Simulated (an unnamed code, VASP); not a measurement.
# KClO2: VASP beside the unnamed code, part 2 of 2

Aim: how closely do two programs agree when they are given the same cell, functional and k mesh?

VASP 6.6.1 and the unnamed code.

So far: Starting point; VASP: single point, r2SCAN.

## 3. The unnamed code: single point, r2SCAN

Level of this step: the unnamed code beside VASP: Kohn-Sham DFT, plane waves, r2SCAN (unnamed code).

The unnamed code runs on its default PAW (the set named soft_2) files.

The same cell, functional, mesh and smearing now go to the unnamed code, which takes its cutoff from its data sets.

File input.yaml:

```yaml
crystal:
  lattice:
    - [0.0, 6.3221173408, 7.3886692084]
    - [0.0, -6.3221173408, 7.3886692084]
    - [12.3221077996, 0.0, -14.7773384168]
  atoms:
    - { symbol: K, position: [0.25, 0.25, 0.0] }
    - { symbol: K, position: [0.75, 0.75, 0.0] }
    - { symbol: K, position: [0.75, 0.25, 0.25] }
    - { symbol: K, position: [0.25, 0.75, 0.25] }
    - { symbol: K, position: [0.25, 0.25, 0.5] }
    - { symbol: K, position: [0.75, 0.75, 0.5] }
    - { symbol: K, position: [0.75, 0.25, 0.75] }
    - { symbol: K, position: [0.25, 0.75, 0.75] }
    - { symbol: K, position: [0.0, 0.0, 0.0] }
    - { symbol: K, position: [0.5, 0.5, 0.0] }
    - { symbol: K, position: [0.5, 0.0, 0.25] }
    - { symbol: K, position: [0.0, 0.5, 0.25] }
    - { symbol: K, position: [0.0, 0.0, 0.5] }
    - { symbol: K, position: [0.5, 0.5, 0.5] }
    - { symbol: K, position: [0.5, 0.0, 0.75] }
    - { symbol: K, position: [0.0, 0.5, 0.75] }
    - { symbol: Cl, position: [0.6401763359, 0.6098236641, 0.25] }
    - { symbol: Cl, position: [0.1401763359, 0.1098236641, 0.25] }
    - { symbol: Cl, position: [0.1401763359, 0.6098236641, 0.5] }
    - { symbol: Cl, position: [0.6401763359, 0.1098236641, 0.5] }
    - { symbol: Cl, position: [0.6401763359, 0.6098236641, 0.75] }
    - { symbol: Cl, position: [0.1401763359, 0.1098236641, 0.75] }
    - { symbol: Cl, position: [0.1401763359, 0.6098236641, 0.0] }
    - { symbol: Cl, position: [0.6401763359, 0.1098236641, 0.0] }
    - { symbol: Cl, position: [0.3598236641, 0.3901763359, 0.25] }
    - { symbol: Cl, position: [0.8598236641, 0.8901763359, 0.25] }
    - { symbol: Cl, position: [0.8598236641, 0.3901763359, 0.5] }
    - { symbol: Cl, position: [0.3598236641, 0.8901763359, 0.5] }
    - { symbol: Cl, position: [0.3598236641, 0.3901763359, 0.75] }
    - { symbol: Cl, position: [0.8598236641, 0.8901763359, 0.75] }
    - { symbol: Cl, position: [0.8598236641, 0.3901763359, 0.0] }
    - { symbol: Cl, position: [0.3598236641, 0.8901763359, 0.0] }
    - { symbol: O, position: [0.3898975767, 0.5667472913, 0.353322434] }
    - { symbol: O, position: [0.8898975767, 0.0667472913, 0.353322434] }
    - { symbol: O, position: [0.8898975766, 0.5667472913, 0.603322434] }
    - { symbol: O, position: [0.3898975766, 0.0667472913, 0.603322434] }
    - { symbol: O, position: [0.3898975766, 0.5667472913, 0.853322434] }
    - { symbol: O, position: [0.8898975766, 0.0667472913, 0.853322434] }
    - { symbol: O, position: [0.8898975767, 0.5667472913, 0.103322434] }
    - { symbol: O, position: [0.3898975767, 0.0667472913, 0.103322434] }
    - { symbol: O, position: [0.6101024234, 0.4332527087, 0.146677566] }
    - { symbol: O, position: [0.1101024234, 0.9332527087, 0.146677566] }
    - { symbol: O, position: [0.1101024233, 0.4332527087, 0.396677566] }
    - { symbol: O, position: [0.6101024233, 0.9332527088, 0.396677566] }
    - { symbol: O, position: [0.6101024234, 0.4332527087, 0.646677566] }
    - { symbol: O, position: [0.1101024234, 0.9332527087, 0.646677566] }
    - { symbol: O, position: [0.1101024234, 0.4332527088, 0.896677566] }
    - { symbol: O, position: [0.6101024234, 0.9332527088, 0.896677566] }
    - { symbol: O, position: [0.8167472913, 0.6398975766, 0.3533224339] }
    - { symbol: O, position: [0.3167472913, 0.1398975766, 0.3533224339] }
    - { symbol: O, position: [0.3167472913, 0.6398975766, 0.603322434] }
    - { symbol: O, position: [0.8167472913, 0.1398975767, 0.603322434] }
    - { symbol: O, position: [0.8167472912, 0.6398975767, 0.853322434] }
    - { symbol: O, position: [0.3167472912, 0.1398975767, 0.853322434] }
    - { symbol: O, position: [0.3167472913, 0.6398975767, 0.103322434] }
    - { symbol: O, position: [0.8167472913, 0.1398975767, 0.103322434] }
    - { symbol: O, position: [0.1832527087, 0.3601024234, 0.146677566] }
    - { symbol: O, position: [0.6832527088, 0.8601024234, 0.146677566] }
    - { symbol: O, position: [0.6832527087, 0.3601024234, 0.396677566] }
    - { symbol: O, position: [0.1832527087, 0.8601024234, 0.396677566] }
    - { symbol: O, position: [0.1832527088, 0.3601024233, 0.646677566] }
    - { symbol: O, position: [0.6832527087, 0.8601024234, 0.646677566] }
    - { symbol: O, position: [0.6832527087, 0.3601024234, 0.896677566] }
    - { symbol: O, position: [0.1832527087, 0.8601024234, 0.896677566] }
hamiltonian:
  xc: r2scan
  pseudopotentials: { kind: paw }
kpoints:
  mp_grid: { grid: [2, 2, 2] }
scf:
  occupations: { method: gaussian, width: 0.05 }
  n_extra_bands: 20
output:
  forces: true
  stress: true
  eigenvalues: true
```

Run with:

```sh
$ dft run input.yaml --threads 16 --pin off --max-ram 36864MiB --backend cpu --events-out ev --progress --plain --runs-dir out
```

Numbers of over 12 decimals in the logs are rounded to 6 here.

Log:

```text
scf.n_extra_bands = 20 over 224 filled bands (N_el = 448.0): the run solves 244 bands
Engine: dft, aarch64-unknown-linux-gnu
Pseudopotentials: kind: paw
Pseudopotential: K, paw, valence charge 9, recommended cutoff 500 eV (meta_gga), K.paw
Pseudopotential: Cl, paw, valence charge 7, recommended cutoff 500 eV (meta_gga), Cl.paw
Pseudopotential: O, paw, valence charge 6, recommended cutoff 500 eV (meta_gga), O.paw
Functional definition: r2SCAN
  parameter k0 = 0.174
  parameter k1 = 0.065
  parameter a1 = 4.9479
  exchange = r2scan_x(k0 = k0, k1 = k1, a1 = a1)
  correlation = r2scan_c
Crystal: 64 atoms, lattice volume = 1151.181 Å³
Basis set: ecut = 500 eV, 29253 PW (Γ), exchange–correlation on 288×288×576 points (64 copies of the dense FFT grid, shifted against one another)
Bands: 244, of which v1, the nominal top of the filled ones, is band 224 counted from 1 (223 counted from 0)
Symmetry: 64 space group operations
Space group: Cmcm (ITA 63), of the structure as read, at distance tolerance 1.0e-4 Å
k-points: 6 of 8
Non-local potential: K, projectors of the file, l = 0: 3, l = 1: 2, l = 2: 2
Non-local potential: Cl, projectors of the file, l = 0: 2, l = 1: 2, l = 2: 2
Non-local potential: O, projectors of the file, l = 0: 2, l = 1: 2, l = 2: 1
PAW form: soft (Blöchl's): semilocal exchange-correlation on the pseudo side does not see the compensation charge
PAW frozen core: K, regenerated for the run's functional (the file was generated under x = pbe(κ = 0.804, μ = 0.219515), c = pbe(β = 0.066725))
PAW frozen core: Cl, regenerated for the run's functional (the file was generated under x = pbe(κ = 0.804, μ = 0.219515), c = pbe(β = 0.066725))
PAW frozen core: O, regenerated for the run's functional (the file was generated under x = pbe(κ = 0.804, μ = 0.219515), c = pbe(β = 0.066725))
PAW one-centre angular grid: K, 302 points (default); XC on 160 Gauss nodes
PAW one-centre angular grid: Cl, 302 points (default); XC on 160 Gauss nodes
PAW one-centre angular grid: O, 302 points (default); XC on 160 Gauss nodes
Initial density: superposition of atomic densities (neutral atoms: chi_scale 0, normalization atom), corrected by the library's trained network
Initial wavefunctions: pseudopotential atomic-orbital guess
Functional: x = r2scan, c = r2scan; τ floored in thin density (d = 2e-4 eV/Å³)
SCF iter   1: F=—  HF=-60176.068122 eV  |F-HF|=—  |Δ(HF+E_count)|=         —  Δρ=6.85e-3  dr2=3.87e-1  dr2_τ=3.26e0  ethr=1.77e-3  ⟨swp⟩=5.8  Hψ=6374  notcnv=0
preconditioner: auto → Resta (q_TF=auto, 2.331 Å⁻¹)  ε∞=4.0  [insulator: Δε(μ)=2.648 eV  Ē_g=12.377 eV  σ=0.050 eV  W_gap=1.00  n_scr=252 (ndim 8)  ℏωp=21.4 eV  f_vac=0.078  D(μ)=0.00/eV (n_scr^D=0)  ε∞_Penn≈4.0]
SCF iter   2: F=—  HF=-60176.779425 eV  |F-HF|=—  |Δ(HF+E_count)|=   7.11e-1  Δρ=3.64e-3  dr2=5.73e-2  dr2_τ=1.00e-2  ethr=8.65e-5  ⟨swp⟩=2.0  Hψ=3104  notcnv=0  defer=58
SCF iter   3: F=—  HF=-60176.781275 eV  |F-HF|=—  |Δ(HF+E_count)|=   1.85e-3  Δρ=9.43e-4  dr2=6.10e-3  dr2_τ=1.01e-3  ethr=1.28e-5  ⟨swp⟩=3.0  Hψ=3190  notcnv=0  defer=58
SCF iter   4: F=—  HF=-60176.781102 eV  |F-HF|=—  |Δ(HF+E_count)|=   1.73e-4  Δρ=2.63e-4  dr2=6.54e-4  dr2_τ=7.12e-5  ethr=1.36e-6  ⟨swp⟩=2.0  Hψ=2538  notcnv=0  defer=58
SCF iter   5: F=—  HF=-60176.781112 eV  |F-HF|=—  |Δ(HF+E_count)|=   9.24e-6  Δρ=6.45e-5  dr2=6.56e-5  dr2_τ=7.36e-6  ethr=1.46e-7  ⟨swp⟩=2.0  Hψ=2654  notcnv=0  defer=58
SCF iter   6: F=—  HF=-60176.781878 eV  |F-HF|=—  |Δ(HF+E_count)|=   7.66e-4  Δρ=1.89e-5  dr2=4.19e-6  dr2_τ=3.66e-7  ethr=1.46e-8  ⟨swp⟩=2.8  Hψ=2640  notcnv=0  defer=58
SCF iter   7: F=—  HF=-60176.781880 eV  |F-HF|=—  |Δ(HF+E_count)|=   2.66e-6  Δρ=3.50e-6  dr2=1.64e-7  dr2_τ=1.01e-8  ethr=9.36e-10  ⟨swp⟩=2.0  Hψ=2706  notcnv=0  defer=58
SCF iter   8: F=-60176.781881 eV  HF=-60176.781881 eV  |F-HF|=2.95e-9  |Δ(HF+E_count)|=   1.18e-7  Δρ=5.74e-7  dr2=3.48e-9  dr2_τ=3.64e-10  ethr=2.23e-11  ⟨swp⟩=9.7  Hψ=6337  notcnv=0
SCF 1 converged in 8 iterations: F = -60176.781881 eV  dr2 = 3.48e-9
  greatest PAW one-centre occupation: 0.989 electrons in one spin orbital (limit 2), on the K atom at site 15 (counted from 0), in its partial waves of l = 0
SCF converged after 8 iterations
Free energy (F): -60176.781881 eV
Harris-Foulkes:  -60176.781881 eV  (|F-HF|=2.95e-9)
Internal energy: -60176.781881 eV  (E = F + TS)
E sigma→0 (E₀):  -60176.781881 eV
Fermi energy:    5.697560 eV
--- Per-component energies (eV) ---
  E_band       = -3193.736428
  E_kinetic    = 12289.311425
  E_local      = -26475.532599  (includes V_loc(G=0)·N_el)
  E_nonlocal   = 2183.796676
  E_hartree    = 9149.840141
  E_xc         = -6140.047732
  E_vxc        = -8520.277067  (∫ρ·V_xc dr)
  E_paw        = -28375.902283  (= ΣΔE_a)
  E_vpaw       = -1496.882441  (= ΣTr[D̂ρ^β])
  E_aug_tail   = 0.032571  (compensation charges beyond the density's cutoff)
  E_vtau       = 526.134168  (kinetic-family band-sum trace: ∫τ·v_τ [+ j·A + Jᵃ·Aᵃ] dr)
  E_ewald      = -22801.936499
  E_core_change = -6.343579  (= ΣΔE_core)
  E_smearing   = -0.000000  (= −TS)
  E_closure    = -0.000000  (closes the sum)
  Σ components = -60176.781881   (vs F -60176.781881, Δ=0.00e0)
--- Forces (eV/Å), atoms counted from 1 ---
  atom   1  K      0.00000000    -0.00000000     0.00000000
  atom   2  K     -0.00000000    -0.00000000     0.00000000
  atom   3  K      0.00000000    -0.00000000     0.00000000
  atom   4  K      0.00000000    -0.00000000     0.00000000
  atom   5  K     -0.00000000     0.00000000    -0.00000000
  atom   6  K     -0.00000000    -0.00000000     0.00000000
  atom   7  K     -0.00000000    -0.00000000    -0.00000000
  atom   8  K     -0.00000000     0.00000000    -0.00000000
  atom   9  K      0.00000000    -0.00000000    -0.00000000
  atom  10  K      0.00000000     0.00000000    -0.00000000
  atom  11  K      0.00000000    -0.00000000     0.00000000
  atom  12  K      0.00000000    -0.00000000     0.00000000
  atom  13  K     -0.00000000     0.00000000    -0.00000000
  atom  14  K      0.00000000    -0.00000000     0.00000000
  atom  15  K     -0.00000000    -0.00000000     0.00000000
  atom  16  K     -0.00000000     0.00000000    -0.00000000
  atom  17  Cl     0.00000000     0.02760539     0.00000000
  atom  18  Cl    -0.00000000     0.02760539    -0.00000000
  atom  19  Cl    -0.00000000     0.02760539    -0.00000000
  atom  20  Cl    -0.00000000     0.02760539     0.00000000
  atom  21  Cl    -0.00000000     0.02760539     0.00000000
  atom  22  Cl     0.00000000     0.02760539    -0.00000000
  atom  23  Cl     0.00000000     0.02760539    -0.00000000
  atom  24  Cl    -0.00000000     0.02760539     0.00000000
[...]
atom  57  O     -0.00660861     0.01673625    -0.00000000
  atom  58  O     -0.00660861     0.01673625     0.00000000
  atom  59  O     -0.00660861     0.01673625    -0.00000000
  atom  60  O     -0.00660861     0.01673625     0.00000000
  atom  61  O     -0.00660861     0.01673625     0.00000000
  atom  62  O     -0.00660861     0.01673625     0.00000000
  atom  63  O     -0.00660861     0.01673625    -0.00000000
  atom  64  O     -0.00660861     0.01673625     0.00000000
  max |Σ_I F_I| component: 3.47e-18 eV/Å
--- Stress (GPa, compression-positive) ---
       -0.192619      -0.000000       0.000000
        0.000000      -0.090990      -0.000000
       -0.000000      -0.000000      -0.318965
  P = ⅓ Tr σ = -0.2009 GPa (-2.009 kbar)
--- Band table (eV; the first three rows and the last of 6) ---
  k-point 0: bands = [... 220 lower, 3.8919, 3.9216, 3.9216, 4.3750, 7.0202, 7.1835, 7.2218, 7.2405, ... 16 higher]
  k-point 1: bands = [... 220 lower, 3.8601, 3.8601, 4.2328, 4.2328, 7.3541, 7.3541, 7.5842, 7.5842, ... 16 higher]
  k-point 2: bands = [... 220 lower, 4.0821, 4.0821, 4.0821, 4.0821, 7.2530, 7.2530, 7.2530, 7.2530, ... 16 higher]
  k-point 5: bands = [... 220 lower, 4.0209, 4.0209, 4.0209, 4.0209, 7.4798, 7.4798, 7.4798, 7.4798, ... 16 higher]
```

It took 24 s on 16 threads of Arm Neoverse V2, shared host; peak memory 12 GiB.

The run ends at a pressure of -0.20 GPa, with forces up to 0.028 eV/Å.

## 4. Differences

Known differences besides the PAW data sets themselves: VASP keeps PBE cores, the unnamed code makes them for the functional; the data sets hold 448 valence electrons in the unnamed code (default PAW (the set named soft_2) files) and 416 in VASP; the cutoff is 500 eV in the unnamed code and 400 eV in VASP (PREC = Normal, projectors in real space). Total energies have different zeros and are not compared.

The two programs side by side:

```csv
quantity,unnamed code,VASP,difference
pressure (GPa),-0.20,-2.48,+2.28
gap on the k mesh (eV),2.645,2.669,-0.024
```

At this near-relaxed geometry the largest component of a force difference is 30 meV/Å.

## 5. Looking for the cause

The difference is large enough to ask for its cause, so further runs change the set-up of one program at a time, as the table lists.

```
                                    run  r.m.s. force difference (meV/Å)
                               as above                               13
     cores kept as stored, as VASP does                               12
The unnamed code's larger PAW set (cutoff 900 eV)                               21
```

Wall times of the further runs, in the table's order: the unnamed code 23 s and the unnamed code 82 s, on 16 threads of Arm Neoverse V2, shared host.

## 6. Outcome

```json
{
 "r.m.s. force difference (single point, r2SCAN)": "13 meV/Å",
 "difference in pressure (single point, r2SCAN)": "2.3 GPa"
}
```

In words: The difference in pressure is 2.3 GPa (single point, r2SCAN), beyond the 1 GPa picked in this series as the mark of a large difference. Also far apart in the single point, r2SCAN pair: the difference in pressure, 2.3 GPa. For single point, r2SCAN: no further run halves the r.m.s. force difference; only the unnamed code's side was varied. 1 further run on this material is not shown. How closely two codes agree says nothing of how well the functional describes the real material.

[Lines on the potential files, build, host, timing and source positions are cut from VASP's logs without a mark.]

[Logs are printed without paths, hosts, clocks, repeated set-up lines and the standing remarks that a program may print on its own settings, such as how far it seeks lower states.]

[Hosts, paths, dates, database ids (printed as entryN), source tags and the programs' standing remarks are cut or masked in the printed files.]
